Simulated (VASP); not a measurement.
# TiSi2: P into a neighbouring Ti vacancy

How hard is this move in TiSi2: P into a neighbouring Ti vacancy? Both ends are relaxed first, then a band of images between them. The start is a computed cell from the Materials Project.

Method: PBEsol; plane waves and PAW (Ti, Si), in the first sound run; inputs show where later runs differ, in VASP 6.6.1.

**1. The host crystal**

It takes space group Cmcm (No. 63, orthorhombic). The conventional cell has a = 3.530 Å, b = 13.519 Å, c = 3.565 Å, α = 90.00°, β = 90.00°, γ = 90.00°. Ti has 10 Si at 2.58 to 2.81 Å nearest. Si has 4 Si at 2.51 Å and 4 Ti at 2.66 to 2.67 Å nearest. Nearest to Si lie 2 Si at 2.38 Å and 6 Ti at 2.58 to 2.81 Å. Farther neighbours are not listed.

Structure file:

```
Ti Si
1.0
     1.76511   -6.75928    0.00000
     1.76511    6.75928    0.00000
     0.00000    0.00000    3.56517
Ti Si
2 4
Direct
  0.10312 0.89688 0.25000
  0.89688 0.10312 0.75000
  0.75031 0.24969 0.25000
  0.24969 0.75031 0.75000
  0.44175 0.55825 0.25000
  0.55825 0.44175 0.75000
```

**2. Relax the host**

First cell and atoms are relaxed at a raised cutoff, so that later runs start from this functional's own cell.

Input file INCAR:

```
SYSTEM = TiSi2
PREC = Accurate
ENCUT = 350
EDIFF = 1E-06
NELM = 120
ISMEAR = 0
SIGMA = 0.1
LREAL = .FALSE.
ALGO = Normal
GGA = PS
NBANDS = 18
LASPH = .TRUE.
LORBIT = 11
LWAVE = .FALSE.
LCHARG = .FALSE.
KPAR = 3
IBRION = 2
NSW = 40
ISIF = 3
EDIFFG = -0.02
POTIM = 0.4
```

Input file POSCAR:

```
TiSi2
1.0
    1.7651050250     -6.7592815350      0.0000000000
    1.7651050250      6.7592815350      0.0000000000
    0.0000000000      0.0000000000      3.5651739700
Ti Si
2 4
Direct
    0.1031180800      0.8968819200      0.2500000000
    0.8968819200      0.1031180800      0.7500000000
    0.7503148200      0.2496851800      0.2500000000
    0.2496851800      0.7503148200      0.7500000000
    0.4417485500      0.5582514500      0.2500000000
    0.5582514500      0.4417485500      0.7500000000
```

Input file KPOINTS:

```
Automatic mesh
0
Gamma
6 6 5
0 0 0
```

The projector-augmented-wave data sets are Ti and Si (PBE family, release 64).

Run with:

```sh
> mpirun -np 3 vasp_std
```

The program printed:

```text
[banner, memory and clock lines left out]
running    3 mpi-ranks, on    1 nodes
 distrk:  each k-point on    1 cores,    3 groups
 distr:  one band on    1 cores,    1 groups

 POSCAR found type information on POSCAR TiSi
 POSCAR found :  2 types and       6 ions
|                                                                             |
|               ----> ADVICE to this user running VASP <----                  |
|                                                                             |
|     You enforced a specific xc type in the INCAR file but a different       |
|     [... a line on the potential file left out ...]
|     I HOPE YOU KNOW WHAT YOU ARE DOING!                                     |
|                                                                             |

 LDA part: xc-table for (Slater+PW92), standard interpolation
 POSCAR, INCAR and KPOINTS ok, starting setup
 FFT: planning ... GRIDC
 FFT: planning ... GRID_SOFT
 FFT: planning ... GRID
 WAVECAR not read
 entering main loop
       N       E                     dE             d eps       ncg     rms          rms(c)
DAV:   1     0.871585223701E+02    0.87159E+02   -0.69277E+03  1404   0.854E+02
DAV:   2    -0.348292917903E+02   -0.12199E+03   -0.11862E+03  1428   0.205E+02
DAV:   3    -0.471337941731E+02   -0.12305E+02   -0.11948E+02  2032   0.618E+01
DAV:   4    -0.474048545979E+02   -0.27106E+00   -0.26807E+00  1872   0.949E+00
DAV:   5    -0.474086228171E+02   -0.37682E-02   -0.37629E-02  1980   0.120E+00    0.253E+01
DAV:   6    -0.442957858179E+02    0.31128E+01   -0.38537E+01  2046   0.379E+01    0.730E+00
DAV:   7    -0.437674683966E+02    0.52832E+00   -0.10864E+01  2050   0.240E+01    0.836E+00
DAV:   8    -0.435217736993E+02    0.24569E+00   -0.16482E+00  1936   0.951E+00    0.625E-01
DAV:   9    -0.435209076674E+02    0.86603E-03   -0.51184E-02  1894   0.157E+00    0.505E-01
DAV:  10    -0.435207699570E+02    0.13771E-03   -0.12603E-03  1948   0.247E-01    0.180E-01
DAV:  11    -0.435207728806E+02   -0.29235E-05   -0.34770E-04  1894   0.151E-01    0.478E-02
DAV:  12    -0.435207657786E+02    0.71019E-05   -0.10370E-04  2044   0.751E-02    0.146E-02
DAV:  13    -0.435207629270E+02    0.28516E-05   -0.61275E-06  1840   0.171E-02    0.604E-03
DAV:  14    -0.435207625615E+02    0.36551E-06   -0.38278E-07   898   0.421E-03
   1 F= -.43520763E+02 E0= -.43516915E+02  d E =-.435208E+02
 curvature:   0.00 expect dE= 0.000E+00 dE for cont linesearch  0.000E+00
 trial: gam= 0.00000 g(F)=  0.316E-02 g(S)=  0.239E-01 ort = 0.000E+00 (trialstep = 0.100E+01)
 search vector abs. value=  0.271E-01
 bond charge predicted
       N       E                     dE             d eps       ncg     rms          rms(c)
DAV:   1    -0.435382340268E+02   -0.17471E-01   -0.39476E-01  1434   0.461E+00    0.111E+00
DAV:   2    -0.435343300798E+02    0.39039E-02   -0.14871E-02  1954   0.769E-01    0.747E-01
DAV:   3    -0.435328947249E+02    0.14354E-02   -0.12125E-02  1850   0.855E-01    0.148E-01
DAV:   4    -0.435321395189E+02    0.75521E-03   -0.46575E-03  1954   0.467E-01    0.572E-02
DAV:   5    -0.435321445338E+02   -0.50149E-05   -0.99193E-05  1708   0.668E-02    0.594E-02
DAV:   6    -0.435321446012E+02   -0.67405E-07   -0.14980E-06  1710   0.870E-03
   2 F= -.43532145E+02 E0= -.43528921E+02  d E =-.113820E-01
[...]
3 F= -.43532485E+02 E0= -.43529171E+02  d E =-.117226E-01
[...]
4 F= -.43536944E+02 E0= -.43534077E+02  d E =-.445839E-02
[...]
5 F= -.43538082E+02 E0= -.43535528E+02  d E =-.559668E-02
[...]
6 F= -.43538086E+02 E0= -.43535518E+02  d E =-.560067E-02
 curvature:  -1.09 expect dE=-0.767E-03 dE for cont linesearch -0.186E-07
 trial: gam= 0.09108 g(F)=  0.192E-03 g(S)=  0.514E-03 ort =-0.116E-04 (trialstep = 0.113E+01)
 search vector abs. value=  0.768E-03
 bond charge predicted
       N       E                     dE             d eps       ncg     rms          rms(c)
DAV:   1    -0.435386430134E+02   -0.55696E-03   -0.15205E-02  1416   0.654E-01    0.507E-02
DAV:   2    -0.435385960296E+02    0.46984E-04   -0.41272E-04  2034   0.146E-01    0.379E-02
DAV:   3    -0.435385809156E+02    0.15114E-04   -0.70774E-05  1934   0.532E-02    0.140E-02
DAV:   4    -0.435385772399E+02    0.36757E-05   -0.23224E-05  1910   0.317E-02    0.102E-02
DAV:   5    -0.435385760551E+02    0.11848E-05   -0.34180E-06  1528   0.142E-02    0.280E-03
DAV:   6    -0.435385758886E+02    0.16642E-06   -0.25490E-07   796   0.364E-03
   7 F= -.43538576E+02 E0= -.43535969E+02  d E =-.490070E-03
 trial-energy change:   -0.000490  1 .order   -0.000491   -0.000796   -0.000185
 step:   1.4736(harm=  1.4736)  dis= 0.00324  next Energy=   -43.538605 (dE=-0.519E-03)
 reached required accuracy - stopping structural energy minimisation
```

The job ended after 38 s (3 MPI ranks of Intel Xeon 6975P-C (Granite Rapids), shared host; peak memory 0.69 GiB; 1.9 min of CPU time).

The logs omit lines about the potential files and the build; timing stands in the text.

From OUTCAR (step 2):

```text
ion  position               nearest neighbor table
   1  0.103  0.897  0.250-   6 2.58   6 2.58   6 2.58   6 2.58   3 2.66   3 2.66   4 2.67   4 2.67
                             5 2.81   5 2.81
   2  0.897  0.103  0.750-   5 2.58   5 2.58   5 2.58   5 2.58   4 2.66   4 2.66   3 2.67   3 2.67
                             6 2.81   6 2.81
   3  0.750  0.250  0.250-   4 2.51   4 2.51   4 2.51   4 2.51   1 2.66   1 2.66   2 2.67   2 2.67
                             5 3.13   5 3.13
   4  0.250  0.750  0.750-   3 2.51   3 2.51   3 2.51   3 2.51   2 2.66   2 2.66   1 2.67   1 2.67
                             6 3.13   6 3.13
   5  0.442  0.558  0.250-   6 2.38   6 2.38   2 2.58   2 2.58   2 2.58   2 2.58   1 2.81   1 2.81
                             3 3.13   3 3.13
   6  0.558  0.442  0.750-   5 2.38   5 2.38   1 2.58   1 2.58   1 2.58   1 2.58   2 2.81   2 2.81
                             4 3.13   4 3.13

  LATTYP: Found a base centered orthorhombic cell.
 ALAT       =     3.5302100500
 B/A-ratio  =     3.8293934011
 C/A-ratio  =     1.0099042039

 Subroutine GETGRP returns: Found  8 space group operations
 (whereof  4 operations were pure point group operations)

The static configuration has the point symmetry C_2h.
 The point group associated with its full space group is D_2h.

 Found     39 irreducible k-points:

   k-points           NKPTS =     39   k-points in BZ     NKDIM =     39   number of bands    NBANDS=     18

   dimension x,y,z NGX =    48 NGY =   48 NGZ =   24
   dimension x,y,z NGXF=    96 NGYF=   96 NGZF=   48

   ENCUT  =  350.0 eV  25.72 Ry    5.07 a.u.  10.66 10.66  5.44*2*pi/ulx,y,z

   NELECT =      24.0000    total number of electrons

 k-points in reciprocal lattice and weights: Automatic mesh
   0.00000000  0.00000000  0.00000000       0.006
   0.16666667  0.00000000  0.00000000       0.022
   0.33333333 -0.00000000  0.00000000       0.022
   0.50000000 -0.00000000  0.00000000       0.011
   0.16666667  0.16666667  0.00000000       0.011
   0.33333333  0.16666667  0.00000000       0.022
   0.50000000  0.16666667  0.00000000       0.022
  -0.33333333  0.16666667  0.00000000       0.022
  -0.16666667  0.16666667  0.00000000       0.011
[...]
-0.33333333  0.33333333  0.40000000       0.022
   0.50000000  0.50000000  0.40000000       0.011

 average (electrostatic) potential at core
       1 -20.9419       2 -20.9419       3 -80.9620       4 -80.9620       5 -80.8791
       6 -80.8791

 E-fermi :   8.5025

 k-point     1 :       0.0000    0.0000    0.0000
  band No.  band energies     occupation
    ...
      7       5.9274      2.00000
      8       5.9553      2.00000
      9       6.3152      2.00000
     10       6.4661      2.00000
     11       6.4944      2.00000
     12       8.9127      0.00000
     13       9.2890      0.00000
     14       9.3037      0.00000
     15       9.3618      0.00000
     16       9.8046      0.00000
    ...

 k-point     2 :       0.1667    0.0000    0.0000
  band No.  band energies     occupation
    ...
      8       5.8209      2.00000
      9       6.0190      2.00000
     10       6.9523      2.00000
     11       7.1863      2.00000
     12       8.3930      1.87845
     13       9.0873      0.00000
     14       9.3700      0.00000
     15       9.4977      0.00000
     16       9.5717      0.00000
     17      10.1617      0.00000
    ...

 k-point     3 :       0.3333   -0.0000    0.0000
  band No.  band energies     occupation
    ...
      8       6.0018      2.00000
      9       6.3251      2.00000
     10       7.1943      2.00000
     11       7.5196      2.00000
     12       7.5816      2.00000
     13       8.7692      0.00016
     14       9.1295      0.00000
     15       9.5813      0.00000
     16      10.0744      0.00000
     17      10.3246      0.00000
    ...

  Total        0.0470900     -0.0349608     -0.0779928      0.0000000      0.0000000      0.0000000
  in kB        0.9028702     -0.6703125     -1.4953786      0.0000000      0.0000000      0.0000000
  external PRESSURE =      -0.4209403 kB  Pullay stress =       0.0000000 kB

  energy-cutoff  :      350.00
  volume of cell :       83.56
      direct lattice vectors                 reciprocal lattice vectors
     1.758494614 -6.667254598 -0.000000000     0.284334109 -0.074993386  0.000000000
     1.758494614  6.667254598  0.000000000     0.284334109  0.074993386 -0.000000000
     0.000000000  0.000000000  3.563657714     0.000000000 -0.000000000  0.280610564

 POSITION                                       TOTAL-FORCE (eV/Angst)
 -----------------------------------------------------------------------------------
      1.75849      5.30298      0.89091         0.000000      0.004280      0.000000
      1.75849     -5.30298      2.67274         0.000000     -0.004280     -0.000000
      1.75849     -3.34029      0.89091         0.000000      0.000523      0.000000
      1.75849      3.34029      2.67274         0.000000     -0.000523     -0.000000
      1.75849      0.80047      0.89091         0.000000      0.002852      0.000000
      1.75849     -0.80047      2.67274         0.000000     -0.002852     -0.000000
 -----------------------------------------------------------------------------------
    total drift:                                0.000000     -0.000000     -0.000000

  FREE ENERGIE OF THE ION-ELECTRON SYSTEM (eV)
  ---------------------------------------------------
  free  energy   TOTEN  =       -43.5385758886 eV

  energy  without entropy=      -43.5333622979  energy(sigma->0) =      -43.53596909

 reached required accuracy - stopping structural energy minimisation

 total charge
# of ion       s       p       d       tot
------------------------------------------
    1        0.419   0.648   2.854   3.920
    2        0.419   0.648   2.854   3.920
    3        0.748   0.892   0.000   1.640
    4        0.748   0.892   0.000   1.640
    5        0.771   0.917   0.000   1.688
    6        0.771   0.917   0.000   1.688
--------------------------------------------------
tot          3.875   4.914   5.707  14.496

[... 3 further parts left out ...]
```

The k-mesh is coarse for a metal. The PAW data sets were made with PBE, which is usual practice but a small mismatch for other functionals. The data set Ti keeps the semicore shell frozen, which is cheaper and a little less accurate. The run keeps the 8 symmetry operations of its start, so it cannot find a distortion of lower symmetry.

Step by step:

```
step  energy less that of the first step (eV)  largest force (eV/Å)  pressure (GPa)  volume (Å³)
   1                                   0.0000                0.1992           -2.02        85.07
   2                                  -0.0114                0.1805            0.90        83.32
   3                                  -0.0117                0.1854            0.45        83.58
   4                                  -0.0162                0.0895            0.22        83.55
   5                                  -0.0173                0.0461            0.03        83.53
   6                                  -0.0173                0.0472            0.03        83.53
   7                                  -0.0178                0.0043           -0.04        83.56
```

```
conventional cell, symmetrised  before   after  change
                         a (Å)   3.530   3.517  -0.4 %
                         b (Å)  13.519  13.335  -1.4 %
                         c (Å)   3.565   3.564  -0.0 %
              volume (Å³/atom)   14.18   13.93  -1.8 %
```

The atoms that moved most (Å, as changes of fractional coordinates times the final cell):

```
atom     dx      dy     dz  length
 Si6  0.000  -0.024  0.000   0.024
 Si5  0.000   0.024  0.000   0.024
 Ti2  0.000  -0.011  0.000   0.011
 Ti1  0.000   0.011  0.000   0.011
```

The relaxed structure:

```xyz
6
Lattice="1.7585 -6.6673 0.0000 1.7585 6.6673 0.0000 0.0000 0.0000 3.5637" Properties=species:S:1:pos:R:3 pbc="T T T"
Ti    1.7585    5.3030    0.8909
Ti    1.7585   -5.3030    2.6727
Si    1.7585   -3.3403    0.8909
Si    1.7585    3.3403    2.6727
Si    1.7585    0.8005    0.8909
Si    1.7585   -0.8005    2.6727
```

Numbers from this step:

```
electronic cycles       : 46
electrons               : 24
free energy (TOTEN)     : -43.54 eV
energy at zero smearing : -43.54 eV
Fermi energy            : 8.502 eV
metallic                : yes
```

The run ended after 7 ionic steps, 0.018 eV below its first step, once forces and stress met EDIFFG = -0.02.

(Continued in part 2 of 4.)

[Lines on the potential files, build, host, timing and source positions are cut from VASP's logs without a mark.]

[Logs are printed without paths, hosts, clocks, repeated set-up lines and the standing remarks that a program may print on its own settings, such as how far it seeks lower states.]

[Hosts, paths, dates, database ids (printed as entryN), source tags and the programs' standing remarks are cut or masked in the printed files.]

[Runs that stopped without an error message from VASP are left out.]
